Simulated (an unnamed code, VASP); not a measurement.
## SnS2 (Berndtite-2T) in two plane-wave programs

One calculation is typed for both programs; each brings its own data sets. How far apart do they land? Of the first pair: The cell is taken from a series of runs on this material, whose earlier steps may have relaxed, scaled, displaced or heated it; both programs get it as it stands.

Program: the unnamed code. Level of theory: plane waves, with VASP 6.6.1 beside it; PBE with D4 and BLYP. Results are calculated unless marked as measured.

### 1. Starting point

It takes space group P-3m1 (No. 164, trigonal). Conventional cell: a = 3.639 Å, b = 3.639 Å, c = 5.868 Å, α = 90.00°, β = 90.00°, γ = 120.00°. Nearest to Sn lie 6 S at 2.56 Å. Nearest to S lie 3 Sn at 2.56 Å. Farther neighbours and most contacts between anions are not listed.

Coordinates:

```xyz
3
Lattice="3.6390 0.0000 0.0000 -1.8195 3.1515 0.0000 0.0000 0.0000 5.8680" Properties=species:S:1:pos:R:3 pbc="T T T"
Sn    0.0000    0.0000    0.0000
S     0.0000    2.1010    1.4670
S     1.8195    1.0505    4.4010
```

### 2. VASP: relaxation of cell and atoms, PBE with D4

The relaxed volume is the usual yardstick between codes: in a stiff, nearly cubic crystal its relative difference is about their pressure difference at one cell divided by the bulk modulus.

Lines of VASP's logs that name or quote its potential files are left out.

INCAR reads:

```
SYSTEM = SnS2
PREC = Accurate
ENCUT = 500
EDIFF = 1E-07
NELM = 120
ISMEAR = 0
SIGMA = 0.02
LREAL = .FALSE.
ALGO = Normal
GGA = PE
IVDW = 13
NBANDS = 19
LORBIT = 11
LWAVE = .FALSE.
LCHARG = .FALSE.
ISIF = 3
IBRION = 2
NSW = 80
EDIFFG = -0.005
LASPH = .TRUE.
GGA_COMPAT = .FALSE.
NELMIN = 4
EFERMI = MIDGAP
KPAR = 2
```

POSCAR reads:

```
SnS2
1.0
    3.6390000000      0.0000000000      0.0000000000
   -1.8195000000      3.1514660000      0.0000000000
    0.0000000000      0.0000000000      5.8680000000
Sn S
1 2
Direct
    0.0000000000      0.0000000000      0.0000000000
    0.3333334391      0.6666668782      0.2500000000
    0.6666667196      0.3333334391      0.7500000000
```

KPOINTS reads:

```
Automatic mesh
0
Gamma
9 9 4
0 0 0
```

Potentials, in the order of the species: Sn_d and S (PBE family, release 64).

Command:

```
$ mpirun -np 2 vasp_std
```

Numbers of over 12 decimals in the logs are rounded to 6 here.

What it wrote:

```text
[banner, memory and clock lines left out]
running    2 mpi-ranks, on    1 nodes
 distrk:  each k-point on    1 cores,    2 groups
 distr:  one band on    1 cores,    1 groups

 POSCAR found type information on POSCAR SnS
 POSCAR found :  2 types and       3 ions
 LDA part: xc-table for (Slater+PW92), standard interpolation
 POSCAR, INCAR and KPOINTS ok, starting setup
 FFT: planning ... GRIDC
 FFT: planning ... GRID_SOFT
 FFT: planning ... GRID
 WAVECAR not read
 entering main loop
       N       E                     dE             d eps       ncg     rms          rms(c)
DAV:   1     0.209545006574E+03    0.20955E+03   -0.12361E+04  1668   0.161E+03
DAV:   2     0.105740680546E+02   -0.19897E+03   -0.19250E+03  1746   0.405E+02
DAV:   3    -0.127916897882E+02   -0.23366E+02   -0.22568E+02  2019   0.120E+02
DAV:   4    -0.136250964572E+02   -0.83341E+00   -0.83202E+00  2043   0.241E+01
DAV:   5    -0.136460545483E+02   -0.20958E-01   -0.20956E-01  2356   0.388E+00    0.893E+00
DAV:   6    -0.131657928517E+02    0.48026E+00   -0.10014E+00  2498   0.112E+01    0.642E+00
DAV:   7    -0.131395828262E+02    0.26210E-01   -0.30702E-01  2031   0.363E+00    0.205E+00
DAV:   8    -0.131386585200E+02    0.92431E-03   -0.29592E-02  2175   0.175E+00    0.667E-01
DAV:   9    -0.131390432812E+02   -0.38476E-03   -0.28785E-03  1942   0.415E-01    0.168E-01
DAV:  10    -0.131390312615E+02    0.12020E-04   -0.37305E-04  2146   0.144E-01    0.786E-02
DAV:  11    -0.131390830088E+02   -0.51747E-04   -0.75489E-05  1772   0.547E-02    0.202E-02
DAV:  12    -0.131390836978E+02   -0.68905E-06   -0.33039E-06  2180   0.131E-02    0.154E-02
DAV:  13    -0.131390856229E+02   -0.19251E-05   -0.39145E-06  1775   0.147E-02    0.505E-03
DAV:  14    -0.131390856296E+02   -0.66689E-08   -0.10497E-07  1665   0.246E-03
   1 F= -.14217199E+02 E0= -.14217199E+02  d E =-.142172E+02
[... from here on, the cycles between the ionic steps are left out ...]
   2 F= -.14218235E+02 E0= -.14218235E+02  d E =-.103560E-02
   3 F= -.14224577E+02 E0= -.14224577E+02  d E =-.737769E-02
   5 F= -.14225314E+02 E0= -.14225314E+02  d E =-.736555E-03
   6 F= -.14225599E+02 E0= -.14225599E+02  d E =-.285102E-03
   7 F= -.14226152E+02 E0= -.14226152E+02  d E =-.838343E-03
   8 F= -.14225875E+02 E0= -.14225875E+02  d E =-.561008E-03
   9 F= -.14226271E+02 E0= -.14226271E+02  d E =-.957216E-03
  10 F= -.14226321E+02 E0= -.14226321E+02  d E =-.497578E-04
  11 F= -.14226324E+02 E0= -.14226324E+02  d E =-.529211E-04
  12 F= -.14226317E+02 E0= -.14226317E+02  d E =0.723547E-05
 trial-energy change:    0.000007  1 .order    0.000010   -0.000018    0.000038
 step:   0.6691(harm=  0.5572)  dis= 0.00011  next Energy=   -14.226328 (dE=-0.378E-05)
 bond charge predicted
       N       E                     dE             d eps       ncg     rms          rms(c)
DAV:   1    -0.131493606209E+02   -0.76975E-03   -0.18660E-03  2098   0.629E-01    0.530E-02
DAV:   2    -0.131493046659E+02    0.55955E-04   -0.14694E-04  2143   0.179E-01    0.250E-02
DAV:   3    -0.131492861794E+02    0.18486E-04   -0.49603E-05  2179   0.105E-01    0.599E-03
DAV:   4    -0.131492849194E+02    0.12601E-05   -0.36388E-06  1733   0.167E-02    0.395E-03
DAV:   5    -0.131492838526E+02    0.10668E-05   -0.25023E-07  1641   0.543E-03    0.126E-03
DAV:   6    -0.131492835569E+02    0.29569E-06   -0.41159E-08   869   0.216E-03    0.382E-04
DAV:   7    -0.131492835550E+02    0.19108E-08   -0.17543E-08   826   0.155E-03
  13 F= -.14226328E+02 E0= -.14226328E+02  d E =-.461881E-05
 curvature:  -0.32 expect dE=-0.230E-06 dE for cont linesearch -0.114E-06
 trial: gam= 0.00000 g(F)=  0.177E-09 g(S)=  0.713E-06 ort =-0.211E-05 (trialstep = 0.150E+01)
 search vector abs. value=  0.713E-06
 reached required accuracy - stopping structural energy minimisation
```

Hardware: 2 MPI ranks of Intel Xeon Platinum 8259CL at 2.50GHz (Skylake/Cascade Lake), shared host.

Parts of OUTCAR (step 2):

```text
ion  position               nearest neighbor table
   1  0.000  0.000  0.000-   3 2.56   2 2.56   2 2.56   3 2.56   3 2.56   2 2.56
   2  0.333  0.667  0.250-   1 2.56   1 2.56   1 2.56
   3  0.667  0.333  0.750-   1 2.56   1 2.56   1 2.56

  LATTYP: Found a hexagonal cell.
 ALAT       =     3.6390000000
 C/A-ratio  =     1.6125309151

 Subroutine GETGRP returns: Found 12 space group operations
 (whereof 12 operations were pure point group operations)

The static configuration has the point symmetry D_3d.

 Found     43 irreducible k-points:

   k-points           NKPTS =     43   k-points in BZ     NKDIM =     43   number of bands    NBANDS=     19

   dimension x,y,z NGX =    28 NGY =   28 NGZ =   48
   dimension x,y,z NGXF=    56 NGYF=   56 NGZF=   96

   ENCUT  =  500.0 eV  36.75 Ry    6.06 a.u.   6.63  6.63 10.70*2*pi/ulx,y,z

   NELECT =      26.0000    total number of electrons

 k-points in reciprocal lattice and weights: Automatic mesh
   0.00000000  0.00000000  0.00000000       0.003
   0.11111111 -0.00000000  0.00000000       0.019
   0.22222222  0.00000000  0.00000000       0.019
   0.33333333  0.00000000  0.00000000       0.019
   0.44444444  0.00000000  0.00000000       0.019
   0.11111111  0.11111111  0.00000000       0.019
   0.22222222  0.11111111  0.00000000       0.037
   0.33333333  0.11111111  0.00000000       0.037
   0.44444444  0.11111111  0.00000000       0.019
[...]
0.33333333  0.22222222  0.50000000       0.037
   0.33333333  0.33333333  0.50000000       0.006

 average (electrostatic) potential at core
       1-101.7230       2 -85.6852       3 -85.6852

 E-fermi :   5.5370

 k-point     1 :       0.0000    0.0000    0.0000
  band No.  band energies     occupation
    ...
      9       4.1566      2.00000
     10       4.1566      2.00000
     11       4.3905      2.00000
     12       4.3905      2.00000
     13       4.8901      2.00000
     14       6.6267      0.00000
     15       8.4124      0.00000
     16      10.2107      0.00000
     17      10.2107      0.00000
     18      13.8649      0.00000
    ...

 k-point     2 :       0.1111   -0.0000    0.0000
  band No.  band energies     occupation
    ...
      9       3.0500      2.00000
     10       3.6951      2.00000
     11       3.9084      2.00000
     12       4.6097      2.00000
     13       4.8880      2.00000
     14       7.3226      0.00000
     15       9.0167      0.00000
     16       9.9419      0.00000
     17      10.4426      0.00000
     18      13.3204      0.00000
    ...

 k-point     3 :       0.2222    0.0000    0.0000
  band No.  band energies     occupation
    ...
      9       1.6212      2.00000
     10       2.8692      2.00000
     11       3.0764      2.00000
     12       4.6648      2.00000
     13       4.7298      2.00000
     14       7.4985      0.00000
     15       9.3768      0.00000
     16      10.7890      0.00000
     17      10.8191      0.00000
     18      12.1409      0.00000
    ...

  DFT-D4 for vdW energy calculation

  Edisp (eV):   -1.07704

  Total       0.00422     0.00422     0.00296     0.00000     0.00000    -0.00000
  in kB       0.10020     0.10020     0.07041     0.00000     0.00000    -0.00000
  external pressure =        0.09 kB  Pullay stress =        0.00 kB

  energy-cutoff  :      500.00
  volume of cell :       67.42
      direct lattice vectors                 reciprocal lattice vectors
     3.666179536  0.000000000 -0.000000000     0.272763510  0.157480109 -0.000000000
    -1.833089768  3.175004159  0.000000000    -0.000000000  0.314960217 -0.000000000
    -0.000000000  0.000000000  5.791993586     0.000000000 -0.000000000  0.172652125

 POSITION                                       TOTAL-FORCE (eV/Angst)
 -----------------------------------------------------------------------------------
      0.00000      0.00000     -0.00000         0.000000     -0.000000      0.000000
      0.00000      2.11667      1.47810        -0.000000      0.000000      0.000043
      1.83309      1.05834      4.31389         0.000000     -0.000000     -0.000043
 -----------------------------------------------------------------------------------
    total drift:                               -0.000000     -0.000514     -0.000000

  FREE ENERGIE OF THE ION-ELECTRON SYSTEM (eV)
  ---------------------------------------------------
  free  energy   TOTEN  =       -14.2263283818 eV

  energy  without entropy=      -14.2263283818  energy(sigma->0) =      -14.22632838

 reached required accuracy - stopping structural energy minimisation

 total charge
# of ion       s       p       d       tot
------------------------------------------
    1        1.022   1.032  10.139  12.193
    2        1.367   2.333   0.000   3.700
    3        1.367   2.333   0.000   3.700
--------------------------------------------------
tot          3.756   5.699  10.139  19.594

[... 3 further parts left out ...]
```

The run keeps the 12 symmetry operations of its start, so it cannot find a distortion of lower symmetry.

### 3. The unnamed code: relaxation of cell and atoms, PBE with D4

The unnamed code runs on its default PAW (the set named soft_2) files.

The same cell, functional, mesh and smearing now go to the unnamed code, which takes its cutoff from its data sets.

input.yaml reads:

```yaml
crystal:
  lattice:
    - [3.639, 0.0, 0.0]
    - [-1.8195, 3.1514664444, 0.0]
    - [0.0, 0.0, 5.868]
  atoms:
    - { symbol: Sn, position: [0.0, 0.0, 0.0] }
    - { symbol: S, position: [0.3333333333, 0.6666666667, 0.25] }
    - { symbol: S, position: [0.6666666667, 0.3333333333, 0.75] }
kpoints:
  mp_grid: { grid: [9, 9, 4] }
hamiltonian:
  xc: pbe
  dispersion: d4
scf:
  occupations: { method: gaussian, width: 0.02 }
output:
  forces: true
  stress: true
  eigenvalues: true
relax:
  adjacent_minimum: "off"
  f_tol: 0.005
  max_steps: 60
  cell: { stress_tol: 0.03 }
```

Command:

```
$ dft run input.yaml --threads 4 --pin off --max-ram 8192MiB --backend cpu --events-out ev --progress --plain --runs-dir out
```

What it wrote:

```text
Engine: dft, aarch64-unknown-linux-gnu
Pseudopotentials: kind: paw
Pseudopotential: Sn, paw, valence charge 14, recommended cutoff 420 eV (normal), Sn.paw
Pseudopotential: S, paw, valence charge 6, recommended cutoff 420 eV (normal), S.paw
Functional definition: PBE
  parameter kappa = 0.804
  parameter beta = 0.066725
  exchange = pbe_x(kappa = kappa, mu = beta*pi^2/3)
  correlation = pbe_c(beta = beta)
Crystal: 3 atoms, lattice volume = 67.295 Å³
Basis set: ecut = 420 eV, 1315 PW (Γ), exchange–correlation on 50×50×80 points (8 copies of the dense FFT grid, shifted against one another)
Bands: 17, of which v1, the nominal top of the filled ones, is band 13 counted from 1 (12 counted from 0)
Symmetry: 12 space group operations
Space group: P-3m1 (ITA 164), of the structure as read, at distance tolerance 4.1e-5 Å
k-points: 43 of 324
Non-local potential: Sn, projectors of the file, l = 0: 2, l = 1: 2, l = 2: 2, l = 3: 2
Non-local potential: S, projectors of the file, l = 0: 2, l = 1: 2, l = 2: 2
PAW form: soft (Blöchl's): semilocal exchange-correlation on the pseudo side does not see the compensation charge
PAW one-centre angular grid: Sn, 590 points (default); XC on 64 Gauss nodes
PAW one-centre angular grid: S, 110 points (default); XC on 64 Gauss nodes
Initial density: superposition of atomic densities (neutral atoms: chi_scale 0, normalization atom), corrected by the library's trained network
Initial wavefunctions: pseudopotential atomic-orbital guess
Functional: x = pbe(κ = 0.804, μ = 0.219515), c = pbe(β = 0.066725)
SCF iter   1: F=—  HF=-7830.478546 eV  |F-HF|=—  |Δ(HF+E_count)|=         —  Δρ=1.13e-3  dr2=7.54e-4  ethr=1.77e-3  ⟨swp⟩=6.6  Hψ=4404  notcnv=0
preconditioner: auto → Resta (q_TF=auto, 2.328 Å⁻¹)  ε∞=3.0  [insulator: Δε(μ)=1.441 eV  Ē_g=16.139 eV  σ=0.020 eV  W_gap=1.00  n_scr=22 (ndim 8)  ℏωp=23.1 eV  f_vac=0.022  D(μ)=0.00/eV (n_scr^D=0)  ε∞_Penn≈3.0]
SCF iter   2: F=—  HF=-7830.477772 eV  |F-HF|=—  |Δ(HF+E_count)|=   7.74e-4  Δρ=6.12e-4  dr2=2.63e-4  ethr=2.90e-6  ⟨swp⟩=2.0  Hψ=1678  notcnv=0
SCF iter   3: F=—  HF=-7830.477946 eV  |F-HF|=—  |Δ(HF+E_count)|=   1.74e-4  Δρ=3.74e-4  dr2=6.64e-5  ethr=1.01e-6  ⟨swp⟩=2.0  Hψ=1438  notcnv=0
SCF iter   4: F=—  HF=-7830.477995 eV  |F-HF|=—  |Δ(HF+E_count)|=   4.92e-5  Δρ=1.52e-4  dr2=1.14e-5  ethr=2.55e-7  ⟨swp⟩=2.0  Hψ=1012  notcnv=0
SCF iter   5: F=—  HF=-7830.477993 eV  |F-HF|=—  |Δ(HF+E_count)|=   1.35e-6  Δρ=6.66e-5  dr2=4.39e-6  ethr=4.38e-8  ⟨swp⟩=2.0  Hψ=1290  notcnv=0
SCF iter   6: F=—  HF=-7830.477992 eV  |F-HF|=—  |Δ(HF+E_count)|=   1.37e-6  Δρ=2.89e-5  dr2=6.48e-7  ethr=1.69e-8  ⟨swp⟩=2.8  Hψ=1276  notcnv=0
SCF iter   7: F=-7830.477992 eV  HF=-7830.477992 eV  |F-HF|=3.40e-8  |Δ(HF+E_count)|=   2.35e-7  Δρ=7.20e-6  dr2=3.81e-8  ethr=3.85e-10  ⟨swp⟩=3.0  Hψ=3065  notcnv=0
SCF 1 converged in 7 iterations: F = -7830.477992 eV  dr2 = 3.81e-8
  greatest PAW one-centre occupation: 0.993 electrons in one spin orbital (limit 2), on the Sn atom at site 0 (counted from 0), in its partial waves of l = 2
relax step   1: F+E_penalty+E_count = -7830.47799178 eV  Δ(F+E_penalty+E_count) = +0.000e0 eV  max|allowed force component| = 2.589e-1 eV/Å  Δτ_max = 0.0000 Å  P = +1.772 GPa  Ω = 67.295 Å³  (7 SCF iters, dr2 threshold 1.00e-7 eV, accepted)
[...]
relax step   2: F+E_penalty+E_count = -7830.48356174 eV  Δ(F+E_penalty+E_count) = -5.570e-3 eV  max|allowed force component| = 2.136e-1 eV/Å  Δτ_max = 0.0429 Å  P = -0.793 GPa  Ω = 67.797 Å³  energy of the carried Pulay correction = -1.400e-4 eV  (5 SCF iters, dr2 threshold 3.00e-7 eV, accepted)
[...]
relax step   3: F+E_penalty+E_count = -7830.48723084 eV  Δ(F+E_penalty+E_count) = -3.669e-3 eV  max|allowed force component| = 1.329e-2 eV/Å  Δτ_max = 0.0239 Å  P = -0.264 GPa  Ω = 68.190 Å³  energy of the carried Pulay correction = -2.493e-4 eV  (5 SCF iters, dr2 threshold 3.00e-7 eV, accepted)
[...]
relax step   4: F+E_penalty+E_count = -7830.48789412 eV  Δ(F+E_penalty+E_count) = -6.633e-4 eV  max|allowed force component| = 2.386e-3 eV/Å  Δτ_max = 0.0083 Å  P = +0.027 GPa  Ω = 67.637 Å³  energy of the carried Pulay correction = -9.545e-5 eV  (4 SCF iters, dr2 threshold 3.00e-7 eV, accepted)
[...]
relax step   5: F+E_penalty+E_count = -7830.48789604 eV  Δ(F+E_penalty+E_count) = -1.923e-6 eV  max|allowed force component| = 1.743e-4 eV/Å  Δτ_max = 0.0003 Å  P = +0.001 GPa  Ω = 67.645 Å³  energy of the carried Pulay correction = -9.777e-5 eV  (4 SCF iters, dr2 threshold 3.48e-9 eV, accepted)
[...]
relax step   6: F+E_penalty+E_count = -7830.48799910 eV  Δ(F+E_penalty+E_count) = -1.031e-4 eV  max|allowed force component| = 7.489e-5 eV/Å  Δτ_max = 0.0000 Å  P = -0.000 GPa  Ω = 67.645 Å³  stress off target by 1.14e-2 GPa  SCF on the basis re-selected at this cell (its energy is not comparable with the rows above)  (5 SCF iters)
basis re-selected at this cell: Δ(F+E_penalty+E_count) = -1.031e-4 eV, ΔP = -0.002 GPa vs the last step (what re-selecting the basis moved, of the pressure what is left beyond the Pulay correction that the steps carried, after the strain that the cell walked since its last selection, with what the two solves' SCF thresholds leave and, on support functions, any second-order correction that the steps lacked; it is no m [...]
SCF converged after 5 iterations
Free energy (F): -7830.487999 eV
Harris-Foulkes:  -7830.487999 eV  (|F-HF|=2.36e-11)
Internal energy: -7830.487999 eV  (E = F + TS)
E sigma→0 (E₀):  -7830.487999 eV
Fermi energy:    7.333618 eV
--- Per-component energies (eV) ---
  E_band       = -116.782355
  E_kinetic    = 400.605614
  E_local      = -1540.570936  (includes V_loc(G=0)·N_el)
  E_nonlocal   = 27.026240
  E_hartree    = 819.937333
  E_xc         = -574.787498
  E_vxc        = -268.860478  (∫ρ·V_xc dr)
  E_paw        = -5343.184060  (= ΣΔE_a)
  E_vpaw       = -374.857455  (= ΣTr[D̂ρ^β])
  E_aug_tail   = 0.000003  (compensation charges beyond the density's cutoff)
  E_ewald      = -1618.440779
  E_disp       = -1.073916  (pairwise vdW)
  E_smearing   = -0.000000  (= −TS)
  E_closure    = -0.000000  (closes the sum)
  Σ components = -7830.487999   (vs F -7830.487999, Δ=0.00e0)
--- Forces (eV/Å), atoms counted from 1 ---
  atom   1  Sn     0.00000000     0.00000000     0.00000000
  atom   2  S      0.00000000    -0.00000000     0.00007489
  atom   3  S     -0.00000000     0.00000000    -0.00007489
  max |Σ_I F_I| component: 3.70e-17 eV/Å
--- Stress (GPa, compression-positive) ---
        0.005029      -0.000000      -0.000000
       -0.000000       0.005029      -0.000000
       -0.000000      -0.000000      -0.011446
  P = ⅓ Tr σ = -0.0005 GPa (-0.005 kbar)
--- Band table (eV; the first three rows and the last of 43) ---
  k-point 0: bands = [... 9 lower, 5.9494, 6.1867, 6.1867, 6.6918, 8.3948, 10.1948, 11.9860, 11.9860]
  k-point 1: bands = [... 9 lower, 5.8837, 5.8837, 6.2824, 6.2824, 9.1431, 10.2398, 11.8288, 11.8288]
  k-point 2: bands = [... 9 lower, 5.8409, 5.8409, 6.3561, 6.3561, 9.6347, 10.2712, 11.6829, 11.6829]
  k-point 42: bands = [... 9 lower, 2.5325, 3.0281, 6.3136, 6.3136, 9.6073, 11.8841, 11.8841, 13.5547]
--- Relaxed structure (5 steps of the walk, 5 accepted, 1 SCFs on fresh bases) ---
  F+E_penalty+E_count = -7830.48799910 eV   max|allowed force component| = 7.489e-5 eV/Å   (the final SCF, on the basis selected at the relaxed cell)
  cell:  # Å, volume = 67.6449 Å³
    - [3.668431, 0, -7.491081694218802e-19]
    - [-1.834216, 3.176955, 3.745540847109385e-19]
    - [-1.20796008193123e-18, 0, 5.804221]
  atoms:
    - { symbol: Sn, position: [0, 0, 2.9562431424280975e-19] }
    - { symbol: S, position: [0.333333, 0.666667, 0.254707] }
    - { symbol: S, position: [0.666667, 0.333333, 0.745293] }
```

Elapsed: 4.8 s, on 4 threads of Arm Neoverse V2, shared host; peak memory 0.39 GiB.

### 4. Side by side

Known differences besides the potentials themselves: the cutoff is 420 eV in the unnamed code and 500 eV in VASP; the unnamed code adds a Pulay correction to the stress that steers its cell, VASP none. Total energies have different zeros and are not compared.

Compared:

| quantity | unnamed code | VASP | difference |
| --- | --- | --- | --- |
| volume (Å³) | 67.64 | 67.42 | +0.33 % |
| edge a after relaxation, in the typed setting (Å) | 3.668 | 3.666 | +0.06 % |
| edge c after relaxation, in the typed setting (Å) | 5.804 | 5.792 | +0.21 % |

(Continued in part 2 of 2.)

[Lines on the potential files, build, host, timing and source positions are cut from VASP's logs without a mark.]

[Logs are printed without paths, hosts, clocks, repeated set-up lines and the standing remarks that a program may print on its own settings, such as how far it seeks lower states.]

[Hosts, paths, dates, database ids (printed as entryN), source tags and the programs' standing remarks are cut or masked in the printed files.]

[VASP runs that did not converge can be left out without a line of their own.]
